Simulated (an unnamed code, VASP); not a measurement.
**HfO2 in two plane-wave programs**

Aim: how closely do two programs agree when they are given the same cell, functional and k mesh? The cell is taken from a series of runs on this material, whose earlier steps may have relaxed, scaled, displaced or heated it; both programs get it as it stands.

Program: the unnamed code. Level of theory: plane waves, with VASP 6.6.1 beside it; LDA. Results are calculated unless marked as measured.

## 1. The starting structure

Symmetry: I4/mmm, No. 139, tetragonal system. Conventional cell: a = 3.466 Å, b = 3.466 Å, c = 5.044 Å, α = 90.00°, β = 90.00°, γ = 90.00°. O has 4 Hf at 2.14 Å nearest. Nearest to Hf lie 8 O at 2.14 Å. Farther neighbours and most contacts between anions are not listed.

## 2. The unnamed code: zone-centre phonons, LDA

The unnamed code runs on its PAW soft_1 files.

Second derivatives magnify differences that forces hide, and they need a tight electronic threshold.

The input, input.yaml:

```yaml
crystal:
  lattice:
    - [0.0, 2.4508489248, 2.5220583451]
    - [2.4508489248, 0.0, 2.5220583451]
    - [2.4508489248, 2.4508489248, 0.0]
  atoms:
    - { symbol: O, position: [0.25, 0.25, 0.25] }
    - { symbol: O, position: [0.75, 0.75, 0.75] }
    - { symbol: Hf, position: [0.0, 0.0, 0.0] }
kpoints:
  mp_grid: { grid: [8, 8, 8] }
hamiltonian:
  xc: lda
  pseudopotentials: { kind: paw, paw: { folder: soft_1 }, xc_functional: pbe }
scf:
  occupations: { method: fixed }
output:
  eigenvalues: true
phonons:
  method: dfpt
  dielectric: true
  rigid_motions: translations
```

Started as:

```sh
> dft run input.yaml --threads 8 --pin off --max-ram 20480MiB --backend cpu --events-out ev --progress --plain --runs-dir out
```

Numbers of over 12 decimals in the logs are rounded to 6 here.

What it wrote:

```text
Engine: dft, aarch64-unknown-linux-gnu
Pseudopotentials: kind: paw
Pseudopotential: O, paw, valence charge 6, recommended cutoff 420 eV (normal), soft_1/O.paw
Pseudopotential: Hf, paw, valence charge 26, recommended cutoff 420 eV (normal), soft_1/Hf.paw
Functional definition: SPW92
  exchange = slater_x
  correlation = pw_c
Crystal: 3 atoms, lattice volume = 30.298 Å³
Basis set: ecut = 420 eV, 577 PW (Γ), exchange–correlation on 48×48×48 points (8 copies of the dense FFT grid, shifted against one another)
Bands: 23, of which v1, the nominal top of the filled ones, is band 19 counted from 1 (18 counted from 0)
Symmetry: 16 space group operations
k-points: 260 of 512 (irreducible under 1 space group operation, time reversal used)
Non-local potential: O, projectors of the file, l = 0: 2, l = 1: 2, l = 2: 1
Non-local potential: Hf, projectors of the file, l = 0: 3, l = 1: 2, l = 2: 2, l = 3: 3
PAW form: soft (Blöchl's): semilocal exchange-correlation on the pseudo side does not see the compensation charge
PAW frozen core: O, regenerated for the run's functional, and the local potential with it (the file was generated under x = pbe(κ = 0.804, μ = 0.219515), c = pbe(β = 0.066725))
PAW frozen core: Hf, regenerated for the run's functional, and the local potential with it (the file was generated under x = pbe(κ = 0.804, μ = 0.219515), c = pbe(β = 0.066725))
PAW one-centre angular grid: O, 110 points (default); XC on 64 Gauss nodes
PAW one-centre angular grid: Hf, 590 points (default); XC on 64 Gauss nodes
Initial density: superposition of atomic densities (chi_scale 0.1, normalization cell, long waves kept (reshape's long-wave potential 0.00 eV rms))
Initial wavefunctions: pseudopotential atomic-orbital guess
Functional: x = slater, c = lda
SCF iter   1: F=—  HF=-16594.270880 eV  |F-HF|=—  |Δ(HF+E_count)|=         —  Δρ=9.11e-2  dr2=1.95e0  ethr=3.10e-3  ⟨swp⟩=4.1  Hψ=19884  notcnv=0  defer=500
preconditioner: auto → none  [insulator: Δε(μ)=2.914 eV  Ē_g=19.593 eV  n_scr=14 (ndim 8)  ℏωp=40.5 eV  f_vac=0.000  ε∞_Penn≈5.3]
SCF iter   2: F=—  HF=-16593.653900 eV  |F-HF|=—  |Δ(HF+E_count)|=   6.17e-1  Δρ=3.45e-2  dr2=2.90e-1  ethr=3.10e-3  ⟨swp⟩=2.2  Hψ=14015  notcnv=0  defer=481
SCF iter   3: F=—  HF=-16593.587264 eV  |F-HF|=—  |Δ(HF+E_count)|=   6.66e-2  Δρ=2.55e-2  dr2=1.11e-1  ethr=7.62e-4  ⟨swp⟩=2.0  Hψ=10410  notcnv=0  defer=520
SCF iter   4: F=—  HF=-16593.562616 eV  |F-HF|=—  |Δ(HF+E_count)|=   2.46e-2  Δρ=5.51e-3  dr2=4.54e-3  ethr=2.91e-4  ⟨swp⟩=2.5  Hψ=11895  notcnv=0  defer=520
SCF iter   5: F=—  HF=-16593.564712 eV  |F-HF|=—  |Δ(HF+E_count)|=   2.10e-3  Δρ=2.67e-3  dr2=6.98e-4  ethr=1.20e-5  ⟨swp⟩=2.0  Hψ=12285  notcnv=0  defer=520
SCF iter   6: F=—  HF=-16593.565048 eV  |F-HF|=—  |Δ(HF+E_count)|=   3.36e-4  Δρ=2.29e-4  dr2=4.82e-6  ethr=1.84e-6  ⟨swp⟩=2.0  Hψ=9820  notcnv=0  defer=510
SCF iter   7: F=—  HF=-16593.565050 eV  |F-HF|=—  |Δ(HF+E_count)|=   1.68e-6  Δρ=1.22e-5  dr2=1.67e-8  ethr=1.27e-8  ⟨swp⟩=3.0  Hψ=11622  notcnv=0  defer=8
SCF iter   8: F=—  HF=-16593.565050 eV  |F-HF|=—  |Δ(HF+E_count)|=   9.33e-7  Δρ=1.34e-6  dr2=1.74e-10  ethr=4.39e-11  ⟨swp⟩=2.6  Hψ=11935  notcnv=0  defer=5
SCF iter   9: F=-16593.565050 eV  HF=-16593.565050 eV  |F-HF|=3.64e-12  |Δ(HF+E_count)|=  3.64e-11  Δρ=1.97e-7  dr2=4.80e-12  ethr=1.00e-12  ⟨swp⟩=8.4  Hψ=39700  notcnv=0
SCF 1 converged in 9 iterations: F = -16593.565050 eV  dr2 = 4.80e-12
  greatest PAW one-centre occupation: 0.999 electrons in one spin orbital (limit 2), on the Hf atom at site 2 (counted from 0), in its partial waves of l = 3
NSCF: frozen V_eff on 3 k-points
DFPT response loops at Γ: preconditioner auto → none (the input reference at scf.mixing.eps_inf says where Resta's filter doesn't serve); β = 0.50; Broyden in place of MSR1
SCF converged after 9 iterations
Free energy (F): -16593.565050 eV
Harris-Foulkes:  -16593.565050 eV  (|F-HF|=3.64e-12)
Internal energy: -16593.565050 eV  (E = F + TS)
E sigma→0 (E₀):  -16593.565050 eV
Fermi energy:    15.989538 eV
--- Per-component energies (eV) ---
  E_band       = 50.930804
  E_kinetic    = 747.154860
  E_local      = -6776.772447  (includes V_loc(G=0)·N_el)
  E_nonlocal   = 188.122446
  E_hartree    = 3246.514303
  E_xc         = -406.789413
  E_vxc        = -438.187556  (∫ρ·V_xc dr)
  E_paw        = -7762.318058  (= ΣΔE_a)
  E_vpaw       = -162.416753  (= ΣTr[D̂ρ^β])
  E_aug_tail   = 0.001638  (compensation charges beyond the density's cutoff)
  E_ewald      = -5832.129310
  E_core_change = 2.650931  (= ΣΔE_core)
  E_smearing   = -0.000000  (= −TS)
  E_closure    = 0.000000  (closes the sum)
  Σ components = -16593.565050   (vs F -16593.565050, Δ=0.00e0)
--- Band table (eV; the first three rows and the last of 260) ---
  k-point 0: bands = [... 15 lower, 9.9633, 14.9543, 15.3478, 15.3478, 19.4765, 19.8684, 22.0929, 27.0894]
  k-point 1: bands = [... 15 lower, 10.4566, 14.5819, 14.9277, 15.0066, 19.8582, 20.1888, 22.6792, 26.2971]
  k-point 2: bands = [... 15 lower, 11.6026, 13.7606, 14.2633, 14.4026, 20.4560, 20.6154, 23.1963, 25.7163]
  k-point 259: bands = [... 15 lower, 12.6139, 12.9644, 13.9313, 13.9548, 20.4621, 20.6009, 23.4631, 24.8366]
--- Phonons (Γ-DFPT): 4 representative perturbations + reference, on 260 of 512 k-points (Σ response iterations 18) ---
  k mesh reduced under 1 symmetry operation, with k and −k counted as one. Each operation leaves every solved perturbation unchanged. A smaller set is not considered because the run solves the response to a homogeneous field
  ASR residual: 9.251e-5 → 0.000e0 eV/Å²; symmetrization residual: 1.712e-6 eV/Å²
  ASR residual per site (eV/Å²): 9.25e-5 9.25e-5 1.47e-5
  Γ frequencies (cm⁻¹): 0.00 0.00 0.00 277.82 279.94 279.94 592.47 641.12 641.12
  ε∞ (high-frequency dielectric tensor):
        5.330926     0.000000     0.000000
        0.000000     5.330926     0.000000
        0.000000     0.000000     5.537814
  ε⁰ (static dielectric tensor: ions relaxed, cell fixed):
       28.787874    -0.000000     0.000000
       -0.000000    28.787874     0.000000
        0.000000     0.000000    31.151389
  ε⁰ − ε∞ (ionic part):
       23.456948    -0.000000     0.000000
       -0.000000    23.456948     0.000000
        0.000000     0.000000    25.613574
  softest optical mode at Γ: 277.82 cm⁻¹; the repairs (sum rule, projections) moved no ω² at Γ by more than (1.35 cm⁻¹)²
  Born effective charges Z* (e; rows j = field, columns β = displacement):
    site 0:
        -2.77089    0.00000    0.00000
         0.00000   -2.77089    0.00000
        -0.00000   -0.00000   -2.87355
    site 1:
        -2.77089    0.00000    0.00000
         0.00000   -2.77089    0.00000
         0.00000    0.00000   -2.87355
    site 2:
         5.54178    0.00000    0.00000
         0.00000    5.54178   -0.00000
         0.00000    0.00000    5.74710
  Z* charge neutrality: 2.251e-5 e pre-enforcement
  k-mesh period / interband length: 28.1 Å / 1.38 Å = 20.40 at k = (0.0000, 0.0000, 0.0000), direct gap 4.129 eV — 14 or more, which is no proof of convergence
  optical modes at Γ without the LO–TO term, one row a degenerate level:
      ω (cm⁻¹)  modes    IR ((D/Å)²/amu)
        277.82      1            28.0835
        279.94      2            52.2256
        592.47      1             0.0000
        641.12      2             0.0000
  optical modes at Γ + LO–TO along q̂ = [1.0000, 0.0000, 0.0000]:
      ω (cm⁻¹)  modes    IR ((D/Å)²/amu)
        277.82      1            28.0835
        279.94      1            26.1128
[...]
optical modes at Γ + LO–TO along q̂ = [0.0000, 1.0000, 0.0000]:
      ω (cm⁻¹)  modes    IR ((D/Å)²/amu)
[...]
279.94      1            26.1128
        592.47      1             0.0000
        641.12      2             0.0000
        650.53      1            26.1128
  optical modes at Γ + LO–TO along q̂ = [0.0000, 0.0000, 1.0000]:
      ω (cm⁻¹)  modes    IR ((D/Å)²/amu)
        279.94      2            52.2256
        592.47      1             0.0000
        641.12      2             0.0000
        658.92      1            28.0835
```

It took 45 s on 8 threads of Arm Neoverse N1, shared host; peak memory 0.99 GiB.

The column dr2 measures how far the density is from self-consistency, as an energy; F and HF (Harris–Foulkes) agree once it is small.

(Continued in part 2 of 3.)

[Lines on the potential files, build, host, timing and source positions are cut from VASP's logs without a mark.]

[Logs are printed without paths, hosts, clocks, repeated set-up lines and the standing remarks that a program may print on its own settings, such as how far it seeks lower states.]

[Hosts, paths, dates, database ids (printed as entryN), source tags and the programs' standing remarks are cut or masked in the printed files.]

[VASP runs that did not converge can be left out without a line of their own.]
